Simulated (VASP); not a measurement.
# WS2 in VASP: single point with LDA

Aim: the single point of WS2 with LDA.

Program: VASP 6.6.1. These are calculated values, not measurements. Logs are shortened: lines on timing, memory, paths and dates and some standing lists are left out, and cuts for length are marked.

### Step 1. The cell of the first run

The typed cell holds 54 atoms: a = 9.381 Å, b = 9.381 Å, c = 12.165 Å, α = 90.00°, β = 90.00°, γ = 120.00°.

### Step 2. Single point, LDA

The input, INCAR:

```
PREC     = Accurate       # precision mode
ENCUT    = 500            # plane-wave cutoff, eV
EDIFF    = 1E-6           # SCF threshold, eV
ISMEAR   = -1             # smearing method
SIGMA    = 0.01           # smearing width, eV
LREAL    = Auto         
LASPH    = T              # aspherical terms in the spheres
NELM     = 120            # most SCF steps
ALGO     = Normal         # electronic algorithm
ISIF     = 2              # what is computed and relaxed
LWAVE    = F              # write WAVECAR
LCHARG   = F              # write CHGCAR
GGA      = CA             # functional
NBANDS   = 267            # bands
GGA_COMPAT= F
```

The input, KPOINTS:

```
Automatic mesh
0
Gamma
  1 1 1
  0.25 0.25 0.25
```

The input, POSCAR:

```
WS2
1.0
    9.3812494595     -0.0000000897      0.0000000000
   -4.6906246595      8.1244004003      0.0000000000
    0.0000000000      0.0000000000     12.1647637100
W S
18 36
Direct
    0.1113879657      0.2219453676      0.2500000000
    0.2219453676      0.1113879657      0.7500000000
    0.1113879657      0.5552787010      0.2500000000
    0.2219453676      0.4447212990      0.7500000000
    0.1113879657      0.8886120343      0.2500000000
    0.2219453676      0.7780546324      0.7500000000
    0.4447212990      0.2219453676      0.2500000000
    0.5552787010      0.1113879657      0.7500000000
    0.4447212990      0.5552787010      0.2500000000
    0.5552787010      0.4447212990      0.7500000000
    0.4447212990      0.8886120343      0.2500000000
    0.5552787010      0.7780546324      0.7500000000
    0.7780546324      0.2219453676      0.2500000000
    0.8886120343      0.1113879657      0.7500000000
    0.7780546324      0.5552787010      0.2500000000
    0.8886120343      0.4447212990      0.7500000000
    0.7780546324      0.8886120343      0.2500000000
    0.8886120343      0.7780546324      0.7500000000
    0.1113139954      0.2220816625      0.6193501716
    0.2220816625      0.1113139954      0.1193501716
    0.1112516709      0.2220193379      0.8806498284
    0.2220193379      0.1112516709      0.3806498284
    0.1113139954      0.5554149958      0.6193501716
    0.2220816625      0.4446473288      0.1193501716
    0.1112516709      0.5553526712      0.8806498284
    0.2220193379      0.4445850042      0.3806498284
    0.1113139954      0.8887483291      0.6193501716
    0.2220816625      0.7779806621      0.1193501716
    0.1112516709      0.8886860046      0.8806498284
    0.2220193379      0.7779183375      0.3806498284
    0.4446473288      0.2220816625      0.6193501716
    0.5554149958      0.1113139954      0.1193501716
    0.4445850042      0.2220193379      0.8806498284
    0.5553526712      0.1112516709      0.3806498284
    0.4446473288      0.5554149958      0.6193501716
    0.5554149958      0.4446473288      0.1193501716
    0.4445850042      0.5553526712      0.8806498284
    0.5553526712      0.4445850042      0.3806498284
    0.4446473288      0.8887483291      0.6193501716
    0.5554149958      0.7779806621      0.1193501716
    0.4445850042      0.8886860046      0.8806498284
    0.5553526712      0.7779183375      0.3806498284
    0.7779806621      0.2220816625      0.6193501716
    0.8887483291      0.1113139954      0.1193501716
    0.7779183375      0.2220193379      0.8806498284
    0.8886860046      0.1112516709      0.3806498284
    0.7779806621      0.5554149958      0.6193501716
    0.8887483291      0.4446473288      0.1193501716
    0.7779183375      0.5553526712      0.8806498284
    0.8886860046      0.4445850042      0.3806498284
    0.7779806621      0.8887483291      0.6193501716
    0.8887483291      0.7779806621      0.1193501716
    0.7779183375      0.8886860046      0.8806498284
    0.8886860046      0.7779183375      0.3806498284
```

Potentials or basis: VASP PAW LDA potentials, release 64 (W_sv, S).

Command:

```
$ cat potpaw_LDA.64/W_sv/POTCAR potpaw_LDA.64/S/POTCAR > POTCAR
$ mpirun -np 1 vasp_std > vasp.out
```

OUTCAR:

```text
PREC = Accurate
   ENCUT = 500
   EDIFF = 1E-6
   ISMEAR = -1
   LREAL = Auto
   LASPH = T
   NELM = 120
   ISIF = 2
   GGA = CA

 ion  position               nearest neighbor table
   1  0.111  0.222  0.250-  22 2.40  20 2.40  44 2.41  26 2.41  46 2.41  24 2.41  17 3.13  13 3.13
                             7 3.13   9 3.13   5 3.13   3 3.13
   2  0.222  0.111  0.750-  21 2.40  19 2.40  33 2.41  27 2.41  31 2.41  29 2.41  18 3.13  14 3.13
                            10 3.13   8 3.13   6 3.13   4 3.13
   3  0.111  0.555  0.250-  24 2.40  26 2.40  48 2.41  30 2.41  50 2.41  28 2.41  11 3.13  15 3.13
                             9 3.13  13 3.13   5 3.13   1 3.13
   4  0.222  0.445  0.750-  25 2.40  23 2.40  37 2.41  19 2.41  35 2.41  21 2.41  14 3.13  16 3.13
                            12 3.13  10 3.13   2 3.13   6 3.13
   5  0.111  0.889  0.250-  28 2.40  30 2.40  52 2.41  22 2.41  54 2.41  20 2.41   7 3.13  15 3.13
                            17 3.13  11 3.13   1 3.13   3 3.13
   6  0.222  0.778  0.750-  29 2.40  27 2.40  41 2.41  23 2.41  39 2.41  25 2.41  18 3.13  16 3.13
                             8 3.13  12 3.13   2 3.13   4 3.13
   7  0.445  0.222  0.250-  34 2.40  32 2.40  20 2.41  38 2.41  22 2.41  36 2.41   5 3.13   1 3.13
                            15 3.13  13 3.13  11 3.13   9 3.13
   8  0.555  0.111  0.750-  33 2.40  31 2.40  45 2.41  39 2.41  43 2.41  41 2.41  16 3.13  14 3.13
                             6 3.13   2 3.13  12 3.13  10 3.13
   9  0.445  0.555  0.250-  36 2.40  38 2.40  24 2.41  42 2.41  26 2.41  40 2.41   3 3.13   1 3.13
[... 62 lines left out ...]
 A1 = (   9.3812494595,  -0.0000000897,   0.0000000000)
 A2 = (  -4.6906246595,   8.1244004003,   0.0000000000)
 A3 = (   0.0000000000,   0.0000000000,  12.1647637100)

Analysis of symmetry for initial positions (statically):
=====================================================================
 Subroutine PRICEL returns following result:

  LATTYP: Found a hexagonal cell.
 ALAT       =     3.1270831529
 C/A-ratio  =     3.8901311911

  Lattice vectors:

 A1 = (   3.1270831529,  -0.0000000299,   0.0000000000)
 A2 = (  -1.5635415530,   2.7081334665,   0.0000000000)
 A3 = (   0.0000000000,   0.0000000000,  12.1647637100)

   9 primitive cells build up your supercell.

 Routine SETGRP: Setting up the symmetry group for a
 hexagonal supercell.

 Subroutine GETGRP returns: Found  4 space group operations
 (whereof  2 operations were pure point group operations)
 out of a pool of 24 trial point group operations.

The static configuration has the point symmetry S_2 .
 The point group associated with its full space group is C_2h.

Analysis of symmetry for dynamics (positions and initial velocities):
=====================================================================
 Subroutine PRICEL returns following result:

  LATTYP: Found a hexagonal cell.
 ALAT       =     3.1270831529
 C/A-ratio  =     3.8901311911

  Lattice vectors:

 A1 = (   3.1270831529,  -0.0000000299,   0.0000000000)
 A2 = (  -1.5635415530,   2.7081334665,   0.0000000000)
 A3 = (   0.0000000000,   0.0000000000,  12.1647637100)

   9 primitive cells build up your supercell.

 Routine SETGRP: Setting up the symmetry group for a
 hexagonal supercell.

 Subroutine GETGRP returns: Found  4 space group operations
 (whereof  2 operations were pure point group operations)
 out of a pool of 24 trial point group operations.

The dynamic configuration has the point symmetry S_2 .
 The point group associated with its full space group is C_2h.

 Subroutine INISYM returns: Found  4 space group operations
 (whereof  2 operations are pure point group operations),
 and found     9 'primitive' translations

----------------------------------------------------------------------------------------

                                     Primitive cell

  volume of cell :     103.0180

  direct lattice vectors                    reciprocal lattice vectors
     3.127083153 -0.000000030  0.000000000     0.319786829  0.184629008  0.000000000
    -1.563541553  2.708133466  0.000000000     0.000000004  0.369258021  0.000000000
[... 30 lines left out ...]
 Generating k-lattice:

  Cartesian coordinates                     Fractional coordinates (reciprocal lattice)
     0.106595610  0.061543003  0.000000000     1.000000000 -0.000000000  0.000000000
     0.000000001  0.123086007  0.000000000     0.000000000  1.000000000  0.000000000
     0.000000000  0.000000000  0.082204638     0.000000000  0.000000000  1.000000000

  Length of vectors
     0.123086007  0.123086007  0.082204638

  Shift w.r.t. Gamma in fractional coordinates (k-lattice)
     0.250000000  0.250000000  0.250000000

 Subroutine IBZKPT returns following result:
 ===========================================

 Found      4 irreducible k-points:

 Following reciprocal coordinates:
            Coordinates               Weight
  0.250000  0.250000  0.250000      2.000000
 -0.250000  0.500000  0.250000      4.000000
  0.500000  0.250000  0.250000      4.000000
 -0.250000 -0.250000  0.250000      2.000000
   k-points           NKPTS =      4   k-points in BZ     NKDIM =      4   number of bands    NBANDS=    267
   number of dos      NEDOS =    301   number of ions     NIONS =     54
   total plane-waves  NPLWV = 441000
   dimension x,y,z NGX =    70 NGY =   70 NGZ =   90
   dimension x,y,z NGXF=   140 NGYF=  140 NGZF=  180
   ions per type =              18  36
   NGX,Y,Z   is equivalent  to a cutoff of  12.40, 12.40, 12.30 a.u.
   NGXF,Y,Z  is equivalent  to a cutoff of  24.81, 24.81, 24.60 a.u.
 SYSTEM =  unknown system
   PREC   = accura    normal or accurate (medium, high low for compatibility)
   ISTART =      0    job   : 0-new  1-cont  2-samecut
   ICHARG =      2    charge: 1-file 2-atom 10-const
   ISPIN  =      1    spin polarized calculation?
   LNONCOLLINEAR =      F non collinear calculations
   LSORBIT =      F    spin-orbit coupling
   LASPH  =      T    aspherical Exc in radial PAW
   ENCUT  =  500.0 eV  36.75 Ry    6.06 a.u.  17.10 17.10 22.18*2*pi/ulx,y,z
   NELM   =    120;   NELMIN=  2; NELMDL= -5     # of ELM steps
   EDIFF  = 0.1E-05   stopping-criterion for ELM
   LREAL  =      T    real-space projection
   EDIFFG = 0.1E-04   stopping-criterion for IOM
   NSW    =      0    number of steps for IOM
   IBRION =     -1    ionic relax: 0-MD 1-quasi-New 2-CG
   NFREE  =      0    steps in history (QN), initial steepest desc. (CG)
   ISIF   =      2    stress and relaxation
   ISYM   =      2    0-nonsym 1-usesym 2-fastsym
   POTIM  = 0.5000    time-step for ionic-motion
   TEBEG  =    0.0;   TEEND  =   0.0 temperature during run
   PSTRESS=    0.0 pullay stress
   NELECT =     468.0000    total number of electrons
   NUPDOWN=      -1.0000    fix difference up-down
   EMIN   =  10.00;   EMAX   =-10.00  energy-range for DOS
   EFERMI =   0.00;   METHOD = LEGACY
   ISMEAR =    -1;   SIGMA  =   0.01  broadening in eV -4-tet -1-fermi 0-gaus
   EFERMI_NEDOS =   21; number of points for ismear=-14 and -15
   IALGO  =     38    algorithm
   IMIX   =      4    mixing-type and parameters
     AMIX     =   0.40;   BMIX     =  1.00
     AMIX_MAG =   1.60;   BMIX_MAG =  1.00
  volume/ion in A,a.u.               =      17.17       115.87
  Fermi-wavevector in a.u.,A,eV,Ry     =   1.303482  2.463223 23.117171  1.699064
  Thomas-Fermi vector in A             =   2.434481
   LORBIT       =      0    0 simple, 1 ext, 2 COOP (PROOUT), +10 PAW based schemes
   GGA     = CA    functional components
   LHFCALC =     F    Hartree Fock is set to
   AEXX    =    0.0000 exact exchange contribution
   IVDW    =     0    specifies the selected vdW correction
   LEPSILON=     F    determine dielectric tensor
   LRPA    =     F    only Hartree local field effects (RPA)
 non-spin polarized calculation
  energy-cutoff  :      500.00
  volume of cell :      927.16
 maximum number of plane-waves:     23518
 NGX is ok and might be reduce to    70
   NGX = 35   NGY = 35   NGZ = 45

 number of electron     468.0000036 magnetization

 Free energy of the ion-electron system (eV)
  ---------------------------------------------------
  ext. energy  EPLUGINS =         0.00000000
  ---------------------------------------------------
  free energy    TOTEN  =      -472.83650687 eV

  energy without entropy =     -472.83650687  energy(sigma->0) =     -472.83650687

 E-fermi :   7.4414     XC(G=0): -11.4462

 val. band max:        7.0210849065   @ k =  -0.2500  -0.2500   0.2500
 cond. band min:       8.8363463948   @ k =  -0.2500   0.5000   0.2500
 fundamental gap:      1.8152614883
 Fermi energy:         7.4414006231

 k-point     1 :       0.2500    0.2500    0.2500
  band No.  band energies     occupation
      1     -66.4362      2.00000
      2     -66.4362      2.00000
      3     -66.4314      2.00000
      4     -66.4314      2.00000
      5     -66.4314      2.00000
      6     -66.4314      2.00000
[... 985 lines left out ...]
    245       9.6462      0.00000
    246       9.6462      0.00000
 [bands above 246 left out]

------------------------ aborting loop because EDIFF is reached ----------------------------------------

  FORCE on cell =-STRESS in cart. coord.  units (eV):
  Direction    XX          YY          ZZ          XY          YZ          ZX
  --------------------------------------------------------------------------------------
  -------------------------------------------------------------------------------------
  Total      -11.1259600    -11.9963291    -24.4723587     -0.7537618      0.1328835      0.0767200
  in kB      -19.2261531    -20.7301896    -42.2893231     -1.3025338      0.2296285      0.1325756
  external PRESSURE =     -27.4152219 kB  Pullay stress =       0.0000000 kB

 VOLUME and BASIS-vectors are now :
 -----------------------------------------------------------------------------
  energy-cutoff  :      500.00
  volume of cell :      927.16
      direct lattice vectors                 reciprocal lattice vectors
     9.381249459 -0.000000090  0.000000000     0.106595610  0.061543003  0.000000000
    -4.690624660  8.124400400  0.000000000     0.000000001  0.123086007  0.000000000
     0.000000000  0.000000000 12.164763710     0.000000000  0.000000000  0.082204638

 POSITION                                       TOTAL-FORCE (eV/Angst)
 -----------------------------------------------------------------------------------
      0.00390      1.80317      3.04119        -0.127639      0.073692      0.000000
      1.55965      0.90496      9.12357         0.127639     -0.073692      0.000000
     -1.55965      4.51131      3.04119        -0.127639      0.073692      0.000000
     -0.00390      3.61309      9.12357         0.127639     -0.073692      0.000000
     -3.12319      7.21944      3.04119        -0.127639      0.073692      0.000000
     -1.56744      6.32123      9.12357         0.127639     -0.073692      0.000000
[... 46 lines left out ...]
      3.12935      7.22004     10.71290        -0.061886      0.039181     -0.393664
      4.68806      6.32012      4.63052         0.064875     -0.034005     -0.393664
 -----------------------------------------------------------------------------------
    total drift:                               -0.000000      0.000000      0.000000

  FREE ENERGIE OF THE ION-ELECTRON SYSTEM (eV)
  ---------------------------------------------------
  free  energy   TOTEN  =      -472.8365068680 eV

  energy  without entropy=     -472.8365068680  energy(sigma->0) =     -472.83650687
```

It took 27 min on 1 thread of Intel Xeon Platinum 8375C at 2.90GHz (Ice Lake), shared host; peak memory 0.94 GiB.

Results:

```
Free energy            : -472.8365 eV
Pressure               : -2.7 GPa
Largest force          : 0.400 eV/Å
Band gap on the k mesh : 1.82 eV
```

Forces on the atoms (eV/Å):
```
W   -0.128  0.074  0.000
W    0.128 -0.074  0.000
W   -0.128  0.074  0.000
W    0.128 -0.074  0.000
W   -0.128  0.074  0.000
W    0.128 -0.074  0.000
W   -0.128  0.074  0.000
W    0.128 -0.074  0.000
W   -0.128  0.074  0.000
W    0.128 -0.074  0.000
W   -0.128  0.074  0.000
W    0.128 -0.074  0.000
W   -0.128  0.074  0.000
W    0.128 -0.074  0.000
W   -0.128  0.074  0.000
W    0.128 -0.074  0.000
W   -0.128  0.074  0.000
W    0.128 -0.074  0.000
S   -0.065  0.034  0.394
S    0.062 -0.039  0.394
S   -0.062  0.039 -0.394
S    0.065 -0.034 -0.394
S   -0.065  0.034  0.394
S    0.062 -0.039  0.394
S   -0.062  0.039 -0.394
S    0.065 -0.034 -0.394
S   -0.065  0.034  0.394
S    0.062 -0.039  0.394
S   -0.062  0.039 -0.394
S    0.065 -0.034 -0.394
S   -0.065  0.034  0.394
S    0.062 -0.039  0.394
S   -0.062  0.039 -0.394
S    0.065 -0.034 -0.394
S   -0.065  0.034  0.394
S    0.062 -0.039  0.394
S   -0.062  0.039 -0.394
S    0.065 -0.034 -0.394
S   -0.065  0.034  0.394
S    0.062 -0.039  0.394
S   -0.062  0.039 -0.394
S    0.065 -0.034 -0.394
S   -0.065  0.034  0.394
S    0.062 -0.039  0.394
S   -0.062  0.039 -0.394
S    0.065 -0.034 -0.394
S   -0.065  0.034  0.394
S    0.062 -0.039  0.394
S   -0.062  0.039 -0.394
S    0.065 -0.034 -0.394
S   -0.065  0.034  0.394
S    0.062 -0.039  0.394
S   -0.062  0.039 -0.394
S    0.065 -0.034 -0.394
```

Stress tensor (GPa, compression positive):
```
-1.92 -0.13  0.01
-0.13 -2.07  0.02
 0.01  0.02 -4.23
```

Caveat: the k points lie up to 0.77 Å⁻¹ apart; spin-orbit coupling is left out, which moves the levels of the heavy elements; a shifted mesh leaves out Γ, where band edges can lie. A k mesh can miss the band edges.
